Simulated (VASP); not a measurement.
# ZnNi in VASP: further runs

Runs on ZnNi. Level: PBEsol. Tasks: single point.

All numbers are computed with VASP 6.6.1; they aren't measurements. Logs are shortened: lines on timing, memory, paths and dates and some standing lists are left out, and cuts for length are marked.

## (1) The cell of the first run

The typed cell holds 2 atoms: a = 2.754 Å, b = 2.754 Å, c = 3.214 Å, α = 90.00°, β = 90.00°, γ = 90.00°.

## (2) Single point, PBEsol, collinear spin, ferromagnetic start

INCAR reads:

```
ALGO = Normal
EDIFF = 1E-6
ENCUT = 520
GGA = PS
ISIF = 2
ISMEAR = -1
ISPIN = 2
LASPH = T
LCHARG = T
LELF = T
LMAXMIX = 4
LORBIT = 11
LREAL = F
LVHAR = T
LWAVE = F
MAGMOM = 0 1.5
NBANDS = 22
NELM = 150
PREC = Accurate
SIGMA = 0.05
```

KPOINTS reads:

```
k-points
0
Gamma
  8 8 7
```

POSCAR reads:

```
ZnNi
1.0
    2.7541809127      0.0000000000      0.0000000000
    0.0000000000      2.7541809127      0.0000000000
    0.0000000000      0.0000000000      3.2140000000
Zn Ni
1 1
Direct
    0.5041302188      0.4663068615      0.4725697855
    0.0036754912     -0.0343306715     -0.0278596755
```

Potentials or basis: VASP PAW PBE potentials, release 64 (Zn, Ni).

Launch:

```console
cat potpaw_PBE.64/Zn/POTCAR potpaw_PBE.64/Ni/POTCAR > POTCAR
mpirun -np 1 vasp_std > vasp.out
```

OUTCAR:

```text
EDIFF = 1E-6
   ENCUT = 520
   GGA = PS
   ISIF = 2
   ISMEAR = -1
   ISPIN = 2
   LASPH = T
   LORBIT = 11
   LREAL = F
   NELM = 150
   PREC = Accurate

 ion  position               nearest neighbor table
   1  0.504  0.466  0.473-   2 2.52   2 2.52   2 2.52   2 2.52   2 2.53   2 2.53   2 2.53   2 2.53

   2  0.004  0.966  0.972-   1 2.52   1 2.52   1 2.52   1 2.52   1 2.53   1 2.53   1 2.53   1 2.53

  LATTYP: Found a simple tetragonal cell.
 ALAT       =     2.7541809127
 C/A-ratio  =     1.1669531167

  Lattice vectors:

 A1 = (   2.7541809127,   0.0000000000,   0.0000000000)
 A2 = (   0.0000000000,   2.7541809127,   0.0000000000)
 A3 = (   0.0000000000,   0.0000000000,   3.2140000000)

Analysis of symmetry for initial positions (statically):
=====================================================================
 Subroutine PRICEL returns:
 Original cell was already a primitive cell.

 Routine SETGRP: Setting up the symmetry group for a
 simple tetragonal supercell.

 Subroutine GETGRP returns: Found  1 space group operations
 (whereof  1 operations were pure point group operations)
 out of a pool of 16 trial point group operations.

The static configuration has the point symmetry C_1 .

Analysis of symmetry for dynamics (positions and initial velocities):
=====================================================================
 Subroutine PRICEL returns:
 Original cell was already a primitive cell.

 Routine SETGRP: Setting up the symmetry group for a
 simple tetragonal supercell.

 Subroutine GETGRP returns: Found  1 space group operations
 (whereof  1 operations were pure point group operations)
 out of a pool of 16 trial point group operations.

The dynamic configuration has the point symmetry C_1 .

Analysis of structural, dynamic, and magnetic symmetry:
=====================================================================
 Subroutine PRICEL returns:
 Original cell was already a primitive cell.

 Routine SETGRP: Setting up the symmetry group for a
 simple tetragonal supercell.

 Subroutine GETGRP returns: Found  1 space group operations
 (whereof  1 operations were pure point group operations)
 out of a pool of 16 trial point group operations.

The overall configuration has the point symmetry C_1 .

 Subroutine INISYM returns: Found  1 space group operations
 (whereof  1 operations are pure point group operations),
 and found     1 'primitive' translations

----------------------------------------------------------------------------------------

                                     Primitive cell

  volume of cell :      24.3798

  direct lattice vectors                    reciprocal lattice vectors
     2.754180913  0.000000000  0.000000000     0.363084355  0.000000000  0.000000000
     0.000000000  2.754180913  0.000000000     0.000000000  0.363084355  0.000000000
     0.000000000  0.000000000  3.214000000     0.000000000  0.000000000  0.311138768

  length of vectors
     2.754180913  2.754180913  3.214000000     0.363084355  0.363084355  0.311138768

  position of ions in fractional coordinates (direct lattice)
     0.504130219  0.466306862  0.472569785
     0.003675491  0.965669328  0.972140325

  ion indices of the primitive-cell ions
   primitive index   ion index
                 1           1
                 2           2

----------------------------------------------------------------------------------------

 KPOINTS: k-points

Automatic generation of k-mesh.
 Grid dimensions read from file:
 generate k-points for:    8    8    7

 Generating k-lattice:

  Cartesian coordinates                     Fractional coordinates (reciprocal lattice)
     0.045385544  0.000000000  0.000000000     0.125000000  0.000000000  0.000000000
     0.000000000  0.045385544  0.000000000     0.000000000  0.125000000  0.000000000
     0.000000000  0.000000000  0.044448395     0.000000000  0.000000000  0.142857143

  Length of vectors
     0.045385544  0.045385544  0.044448395

  Shift w.r.t. Gamma in fractional coordinates (k-lattice)
     0.000000000  0.000000000  0.000000000

 Subroutine IBZKPT returns following result:
 ===========================================

 Found    226 irreducible k-points:

 Following reciprocal coordinates:
            Coordinates               Weight
  0.000000  0.000000  0.000000      1.000000
  0.125000  0.000000  0.000000      2.000000
  0.000000  0.125000  0.000000      2.000000
  0.250000  0.000000  0.000000      2.000000
  0.000000  0.250000  0.000000      2.000000
  0.375000  0.000000  0.000000      2.000000
[... 16 lines left out ...]
 -0.250000  0.250000  0.000000      2.000000
  0.375000  0.250000  0.000000      2.000000
 [... further k-points ...]
   k-points           NKPTS =    226   k-points in BZ     NKDIM =    226   number of bands    NBANDS=     22
   number of dos      NEDOS =    301   number of ions     NIONS =      2
   total plane-waves  NPLWV =   9600
   dimension x,y,z NGX =    20 NGY =   20 NGZ =   24
   dimension x,y,z NGXF=    40 NGYF=   40 NGZF=   48
   ions per type =               1   1
   NGX,Y,Z   is equivalent  to a cutoff of  12.07, 12.07, 12.41 a.u.
   NGXF,Y,Z  is equivalent  to a cutoff of  24.14, 24.14, 24.83 a.u.
 SYSTEM =  unknown system
   PREC   = accura    normal or accurate (medium, high low for compatibility)
   ISTART =      0    job   : 0-new  1-cont  2-samecut
   ICHARG =      2    charge: 1-file 2-atom 10-const
   ISPIN  =      2    spin polarized calculation?
   LNONCOLLINEAR =      F non collinear calculations
   LSORBIT =      F    spin-orbit coupling
   LASPH  =      T    aspherical Exc in radial PAW
   ENCUT  =  520.0 eV  38.22 Ry    6.18 a.u.   5.12  5.12  5.98*2*pi/ulx,y,z
   NELM   =    150;   NELMIN=  2; NELMDL= -5     # of ELM steps
   EDIFF  = 0.1E-05   stopping-criterion for ELM
   LREAL  =      F    real-space projection
   EDIFFG = 0.1E-04   stopping-criterion for IOM
   NSW    =      0    number of steps for IOM
[... 5 lines left out ...]
   TEBEG  =    0.0;   TEEND  =   0.0 temperature during run
   PSTRESS=    0.0 pullay stress
   NELECT =      22.0000    total number of electrons
   NUPDOWN=      -1.0000    fix difference up-down
   EMIN   =  10.00;   EMAX   =-10.00  energy-range for DOS
   EFERMI =   0.00;   METHOD = LEGACY
   ISMEAR =    -1;   SIGMA  =   0.05  broadening in eV -4-tet -1-fermi 0-gaus
   EFERMI_NEDOS =   21; number of points for ismear=-14 and -15
   IALGO  =     38    algorithm
   IMIX   =      4    mixing-type and parameters
     AMIX     =   0.40;   BMIX     =  1.00
     AMIX_MAG =   1.60;   BMIX_MAG =  1.00
  volume/ion in A,a.u.               =      12.19        82.26
  Fermi-wavevector in a.u.,A,eV,Ry     =   1.581996  2.989539 34.051467  2.502712
  Thomas-Fermi vector in A             =   2.681987
   LORBIT       =     11    0 simple, 1 ext, 2 COOP (PROOUT), +10 PAW based schemes
   GGA     = PS    functional components
   LHFCALC =     F    Hartree Fock is set to
   AEXX    =    0.0000 exact exchange contribution
   IVDW    =     0    specifies the selected vdW correction
   LEPSILON=     F    determine dielectric tensor
   LRPA    =     F    only Hartree local field effects (RPA)
 spin polarized calculation
  energy-cutoff  :      520.00
  volume of cell :       24.38
 maximum number of plane-waves:       672
   NGX = 11   NGY = 11   NGZ = 11

 number of electron      21.9999998 magnetization       0.0017886

 number of electron      21.9999998 magnetization      -0.0007391

 Free energy of the ion-electron system (eV)
  ---------------------------------------------------
  ext. energy  EPLUGINS =         0.00000000
  ---------------------------------------------------
  free energy    TOTEN  =        -8.22481662 eV

  energy without entropy =       -8.21655044  energy(sigma->0) =       -8.22068353

 E-fermi :   5.7897     XC(G=0): -12.8287

 val. band max:        5.7623720961   @ k =   0.3750  -0.3750   0.2857
 cond. band min:       5.7904204421   @ k =   0.3750   0.2500   0.4286
 fundamental gap:      0.0280483460
 Fermi energy:         5.7896904518

 spin component 1

 k-point     1 :       0.0000    0.0000    0.0000
  band No.  band energies     occupation
      1      -4.2121      1.00000
      2      -1.7859      1.00000
      3      -1.6996      1.00000
      4      -0.9713      1.00000
      5      -0.9713      1.00000
      6      -0.8170      1.00000
[... 14 lines left out ...]
     21      30.7674      0.00000
     22      32.7082      0.00000

 k-point     2 :       0.1250    0.0000    0.0000
  band No.  band energies     occupation
      1      -3.8871      1.00000
      2      -1.7254      1.00000
      3      -1.6353      1.00000
      4      -1.0235      1.00000
      5      -0.9556      1.00000
      6      -0.8573      1.00000
[... 14 lines left out ...]
     21      30.5289      0.00000
     22      31.6063      0.00000

 k-point     3 :       0.0000    0.1250    0.0000
  band No.  band energies     occupation
      1      -3.8871      1.00000
      2      -1.7254      1.00000
      3      -1.6353      1.00000
      4      -1.0235      1.00000
      5      -0.9556      1.00000
      6      -0.8573      1.00000
[... 14 lines left out ...]
     21      30.5289      0.00000
     22      31.6063      0.00000
[... 476 lines left out ...]
 k-point    23 :      -0.2500    0.2500    0.0000
  band No.  band energies     occupation
      1      -2.0049      1.00000
      2      -1.4239      1.00000
      3      -1.2721      1.00000
      4      -1.1884      1.00000
      5      -1.1151      1.00000
      6      -0.8044      1.00000
[... 14 lines left out ...]
     21      29.0266      0.00000
     22      30.8864      0.00000

 k-point    24 :       0.3750    0.2500    0.0000
  band No.  band energies     occupation
      1      -1.6726      1.00000
      2      -1.4009      1.00000
      3      -1.3094      1.00000
      4      -1.1539      1.00000
      5      -1.1124      1.00000
      6       0.2979      1.00000
[... 14 lines left out ...]
     21      30.5920      0.00000
     22      30.6661      0.00000

 [... further k-points ...]

 spin component 2

 k-point     1 :       0.0000    0.0000    0.0000
  band No.  band energies     occupation
      1      -4.2121      1.00000
      2      -1.7859      1.00000
      3      -1.6995      1.00000
      4      -0.9714      1.00000
      5      -0.9714      1.00000
      6      -0.8171      1.00000
[... 14 lines left out ...]
     21      30.7674      0.00000
     22      32.7077      0.00000

 k-point     2 :       0.1250    0.0000    0.0000
  band No.  band energies     occupation
      1      -3.8871      1.00000
      2      -1.7253      1.00000
      3      -1.6352      1.00000
      4      -1.0235      1.00000
      5      -0.9557      1.00000
      6      -0.8574      1.00000
[... 14 lines left out ...]
     21      30.5287      0.00000
     22      31.6061      0.00000

 k-point     3 :       0.0000    0.1250    0.0000
  band No.  band energies     occupation
      1      -3.8871      1.00000
      2      -1.7253      1.00000
      3      -1.6352      1.00000
      4      -1.0235      1.00000
      5      -0.9557      1.00000
      6      -0.8574      1.00000
[... 14 lines left out ...]
     21      30.5287      0.00000
     22      31.6061      0.00000
[... 476 lines left out ...]
 k-point    23 :      -0.2500    0.2500    0.0000
  band No.  band energies     occupation
      1      -2.0049      1.00000
      2      -1.4238      1.00000
      3      -1.2720      1.00000
      4      -1.1884      1.00000
      5      -1.1152      1.00000
      6      -0.8044      1.00000
[... 14 lines left out ...]
     21      29.0266      0.00000
     22      30.8862      0.00000

 k-point    24 :       0.3750    0.2500    0.0000
  band No.  band energies     occupation
      1      -1.6726      1.00000
      2      -1.4008      1.00000
      3      -1.3094      1.00000
      4      -1.1539      1.00000
      5      -1.1123      1.00000
      6       0.2979      1.00000
[... 14 lines left out ...]
     21      30.5919      0.00000
     22      30.6664      0.00000

 [... further k-points ...]

------------------------ aborting loop because EDIFF is reached ----------------------------------------

  FORCE on cell =-STRESS in cart. coord.  units (eV):
  Direction    XX          YY          ZZ          XY          YZ          ZX
  --------------------------------------------------------------------------------------
  -------------------------------------------------------------------------------------
  Total       -1.3608894     -1.3599427     -1.1042286      0.0002198      0.0001045      0.0000717
  in kB      -89.4339882    -89.3717791    -72.5669353      0.0144428      0.0068676      0.0047152
  external PRESSURE =     -83.7909009 kB  Pullay stress =       0.0000000 kB

 VOLUME and BASIS-vectors are now :
 -----------------------------------------------------------------------------
  energy-cutoff  :      520.00
  volume of cell :       24.38
      direct lattice vectors                 reciprocal lattice vectors
     2.754180913  0.000000000  0.000000000     0.363084355  0.000000000  0.000000000
     0.000000000  2.754180913  0.000000000     0.000000000  0.363084355  0.000000000
     0.000000000  0.000000000  3.214000000     0.000000000  0.000000000  0.311138768

 POSITION                                       TOTAL-FORCE (eV/Angst)
 -----------------------------------------------------------------------------------
      1.38847      1.28429      1.51884        -0.005389     -0.008916     -0.007999
      0.01012      2.65963      3.12446         0.005389      0.008916      0.007999
 -----------------------------------------------------------------------------------
    total drift:                                0.000230     -0.000104      0.000721

  FREE ENERGIE OF THE ION-ELECTRON SYSTEM (eV)
  ---------------------------------------------------
  free  energy   TOTEN  =        -8.2248166197 eV

  energy  without entropy=       -8.2165504383  energy(sigma->0) =       -8.22068353

 total charge

# of ion       s       p       d       tot
------------------------------------------
    1        0.606   0.546   9.745  10.897
    2        0.424   0.417   8.420   9.260
--------------------------------------------------
tot          1.030   0.962  18.165  20.157

 magnetization (x)

# of ion       s       p       d       tot
------------------------------------------
    1       -0.000   0.000   0.000   0.000
    2        0.000   0.000  -0.000  -0.000
--------------------------------------------------
tot          0.000   0.000  -0.000   0.000
```

It took 5 min on 1 thread of Intel Xeon Platinum 8375C at 2.90GHz (Ice Lake), shared host; peak memory 0.28 GiB.

Results:

```yaml
Free_energy: -8.2248 eV
Pressure: -8.4 GPa
Largest_force: 0.013 eV/Å
Band_gap_on_the_k_mesh: zero (filled and empty bands overlap)
Net_moment: 0.00 μB per cell
Valence_electrons_inside_the_program's_atomic_spheres: Zn 10.90; Ni 9.26
```

Forces in eV/Å, atoms in the order of the input:
```
Zn  -0.005 -0.009 -0.008
Ni   0.005  0.009  0.008
```

Stress tensor (GPa, compression positive):
```
-8.94  0.00  0.00
 0.00 -8.94  0.00
 0.00  0.00 -7.26
```

Caveat: the cell stands under tension; the moments typed at the start vanished in this run; the PAW data sets were made with another functional, which shifts forces and pressure a little.

(Continued in part 2 of 2.)

The gap in the log of VASP goes by the Fermi energy; the results here count the filled bands.